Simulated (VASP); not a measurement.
# EuHg2 (P6/mmm) in VASP: notebook, part 2 of 2

VASP 6.6.1. The steps go on from the part before.

### 3 Single point, LDA, collinear spin, ferromagnetic start

Contents of INCAR:

```
SYSTEM = EuHg2
  ALGO = Normal
  EDIFF = 1E-6
  ENCUT = 520
  GGA = CA
  ISIF = 2
  ISMEAR = -1
  ISPIN = 2
  LASPH = .TRUE.
  LCHARG = .FALSE.
  LMAXMIX = 6
  LORBIT = 11
  LREAL = .FALSE.
  LWAVE = .FALSE.
  MAGMOM = 6.28 0 0
  NBANDS = 32
  NELM = 150
  NUPDOWN = 6.28
  PREC = Accurate
  SIGMA = 0.05
```

Contents of KPOINTS:

```
k-points
0
G
  6 6 7
  0 0 0
```

Contents of POSCAR:

```
EuHg2
1.0
    4.9700000000      0.0000000000      0.0000000000
   -2.4850000000      4.3041462568      0.0000000000
    0.0000000000      0.0000000000      3.7050000000
Eu Hg
1 2
Direct
    0.0000000000      0.0000000000      0.0000000000
    0.3333333333      0.6666666667      0.5000000000
    0.6666666667      0.3333333333      0.5000000000
```

Potentials or basis: VASP PAW PBE potentials, release 64 (Eu, Hg).

Started as:

```
cat potpaw_PBE.64/Eu/POTCAR potpaw_PBE.64/Hg/POTCAR > POTCAR
mpirun -np 1 vasp_std > vasp.out
```

OUTCAR:

```text
SYSTEM = EuHg2
   EDIFF = 1E-6
   ENCUT = 520
   GGA = CA
   ISIF = 2
   ISMEAR = -1
   ISPIN = 2
   LASPH = .TRUE.
   LORBIT = 11
   LREAL = .FALSE.
   NELM = 150
   NUPDOWN = 6.28
   PREC = Accurate

 ion  position               nearest neighbor table
   1  0.000  0.000  0.000-   2 3.42   3 3.42   2 3.42   3 3.42   2 3.42   2 3.42   3 3.42   3 3.42
                             3 3.42   3 3.42   2 3.42   2 3.42
   2  0.333  0.667  0.500-   3 2.87   3 2.87   3 2.87   1 3.42   1 3.42   1 3.42   1 3.42   1 3.42
                             1 3.42
   3  0.667  0.333  0.500-   2 2.87   2 2.87   2 2.87   1 3.42   1 3.42   1 3.42   1 3.42   1 3.42
                             1 3.42

  LATTYP: Found a hexagonal cell.
 ALAT       =     4.9700000000
 C/A-ratio  =     0.7454728370

  Lattice vectors:

 A1 = (   4.9700000000,   0.0000000000,   0.0000000000)
 A2 = (  -2.4850000000,   4.3041462568,   0.0000000000)
[... 1047 lines left out ...]
      1     -35.7943      1.00000
      2     -15.4105      1.00000
      3     -15.4105      1.00000
      4     -15.2148      1.00000
      5      -5.7101      1.00000
      6      -4.7725      1.00000
[... 829 lines left out ...]
     31       9.3842      0.00000
     32      10.1674      0.00000

 [... further k-points ...]
[... 5 lines left out ...]
  --------------------------------------------------------------------------------------
  -------------------------------------------------------------------------------------
  Total       -2.1708702     -2.1708702     -1.9190231      0.0000000     -0.0000000      0.0000000
  in kB      -43.8846680    -43.8846680    -38.7935178      0.0000000     -0.0000000      0.0000000
  external PRESSURE =     -42.1876180 kB  Pullay stress =       0.0000000 kB

 VOLUME and BASIS-vectors are now :
 -----------------------------------------------------------------------------
  energy-cutoff  :      520.00
  volume of cell :       79.26
      direct lattice vectors                 reciprocal lattice vectors
     4.970000000  0.000000000  0.000000000     0.201207243  0.116167056  0.000000000
    -2.485000000  4.304146257  0.000000000     0.000000000  0.232334112  0.000000000
     0.000000000  0.000000000  3.705000000     0.000000000  0.000000000  0.269905533

 POSITION                                       TOTAL-FORCE (eV/Angst)
 -----------------------------------------------------------------------------------
      0.00000      0.00000      0.00000        -0.000000      0.000000      0.000000
     -0.00000      2.86943      1.85250        -0.000000      0.000000      0.000000
      2.48500      1.43472      1.85250         0.000000     -0.000000      0.000000
 -----------------------------------------------------------------------------------
    total drift:                                0.000000     -0.000000      0.000000

  FREE ENERGIE OF THE ION-ELECTRON SYSTEM (eV)
  ---------------------------------------------------
  free  energy   TOTEN  =       -15.0446727986 eV

  energy  without entropy=      -15.0172730421  energy(sigma->0) =      -15.03097292

 total charge

# of ion       s       p       d       f       tot
--------------------------------------------------
    1        2.039   5.680   0.306   6.601  14.626
    2        0.864   0.427   9.255   0.000  10.547
    3        0.864   0.427   9.255   0.000  10.547
--------------------------------------------------
tot          3.768   6.534  18.816   6.601  35.719

 magnetization (x)

# of ion       s       p       d       f       tot
--------------------------------------------------
    1       -0.007  -0.099   0.001   6.572   6.467
    2       -0.019  -0.060  -0.006   0.000  -0.084
    3       -0.019  -0.060  -0.006   0.000  -0.084
--------------------------------------------------
tot         -0.045  -0.218  -0.011   6.572   6.298
```

stdout:

```text
POSCAR found type information on POSCAR EuHg
 POSCAR found :  2 types and       3 ions
 scaLAPACK will be used
 -----------------------------------------------------------------------------
|                                                                             |
|                                                                             |
|     You enforced a specific xc type in the INCAR file but a different       |
|     I HOPE YOU KNOW WHAT YOU ARE DOING!                                     |
|                                                                             |
 -----------------------------------------------------------------------------

 LDA part: xc-table for (Slater(with rela. corr.)+CA(PZ))
 , standard interpolation
 POSCAR, INCAR and KPOINTS ok, starting setup
 FFT: planning ... GRIDC
 FFT: planning ... GRID_SOFT
 FFT: planning ... GRID
 WAVECAR not read
 entering main loop
```

Wall time 68 s (1 thread of Intel Xeon 6975P-C (Granite Rapids), shared host); peak memory 0.26 GiB.

What came out:

| Quantity | Value |
| --- | --- |
| Free energy | -15.0447 eV |
| Pressure | -4.2 GPa |
| Net moment | 6.28 μB per cell |
| Site moments | Eu +6.47; Hg -0.08 μB |
| Valence electrons inside the program's atomic spheres | Eu 14.63; Hg 10.55 |

Caveat: the pressure is far from zero, so the cell isn’t at rest at this level; the potentials were made for another functional, which shifts forces and pressure; the total moment is fixed, so each spin has its own Fermi level.

### 4 Single point, LDA, collinear spin, ferromagnetic start

Contents of INCAR:

```
ALGO = Normal
EDIFF = 1E-7
ENCUT = 520
GGA = CA
ISIF = 2
ISMEAR = -1
ISPIN = 2
LASPH = True
LCHARG = False
LMAXMIX = 6
LORBIT = 11
LREAL = False
LWAVE = False
MAGMOM = 7.68 0 0
NBANDS = 32
NELM = 150
NUPDOWN = 7.68
PREC = Accurate
SIGMA = 0.05
```

Contents of KPOINTS:

```
k-points
0
Gamma
  6 6 7
```

POSCAR is that of step 3.

Started as:

```
cat potpaw_PBE.64/Eu/POTCAR potpaw_PBE.64/Hg/POTCAR > POTCAR
mpirun -np 1 vasp_std > vasp.out
```

It took 72 s on 1 thread of Intel Xeon 6975P-C (Granite Rapids), shared host; peak memory 0.27 GiB.

Results (log left out):

- Free energy: -15.0480 eV
- Pressure: -3.3 GPa
- Net moment: 7.68 μB per cell
- Site moments: Eu +6.71; Hg +0.09 μB
- Valence electrons inside the program's atomic spheres: Eu 14.69; Hg 10.55

Caveat: the pressure is far from zero, so the cell isn’t at rest at this level; the potentials were made for another functional, which shifts forces and pressure; the total moment is fixed, so each spin has its own Fermi level.

### 5 Summary

```csv
fixed moment (μB),pressure (GPa),moment (μB)
-,-4.0,6.94
6.28,-4.2,6.28
7.68,-3.3,7.68
```

Alike in all rows: task single point; level LDA; potentials or basis VASP PAW PBE potentials, release 64 (Eu, Hg); spin collinear, ferromagnetic start; cell as given; k mesh 6 × 6 × 7; cutoff (eV) 520; smearing fermi-dirac 0.05 eV.

Caveats: the pressure is far from zero, so the cell isn’t at rest at this level; the potentials were made for another functional, which shifts forces and pressure; the total moment is fixed, so each spin has its own Fermi level (at least some runs).

Absolute energies hang on the potentials; compare differences alone.
